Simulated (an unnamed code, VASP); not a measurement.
**TlSn in VASP and in the unnamed code**

```
CELL_PARAMETERS angstrom
3.56170 0.00000 0.00000
0.00000 3.56170 0.00000
0.00000 0.00000 4.50625
ATOMIC_POSITIONS crystal
Tl 0.00000 0.00000 0.00000
Sn 0.50000 0.50000 0.50000
```

Change from the starting cell: z stretched by +3 % at fixed volume, crystal datasets.

Alike in both runs: task electric field gradients; functional PBE; k mesh 9 × 9 × 8; occupations fermi-dirac, width 0.08 eV; no spin polarisation.

|  | VASP | unnamed code |
| --- | --- | --- |
| version | VASP 6.6.1 | unnamed code |
| potentials or method | VASP PAW PBE potentials, release 64 (Tl_d, Sn_d), cutoff 520 eV | all-electron PAW with datasets made for the crystal, scalar-relativistic |

|  | VASP | unnamed code | unnamed code less VASP |
| --- | --- | --- | --- |
| pressure (GPa) | 1.1 | 1.1 | +0.06 |
| largest component of the traceless stress (GPa) | 0.47 | 0.47 | -0.005 |
| Vzz of the field gradient on the site that differs most (V/Å²) | -60.5 | -64.1 | -3.57 |

The unnamed code ran all-electron here, so the differences hold the error of VASP's frozen core and of both bases. The unnamed code warned: «gradients_without_spin_orbit».

The runs have no spin-orbit coupling, so splittings on Tl are missing.
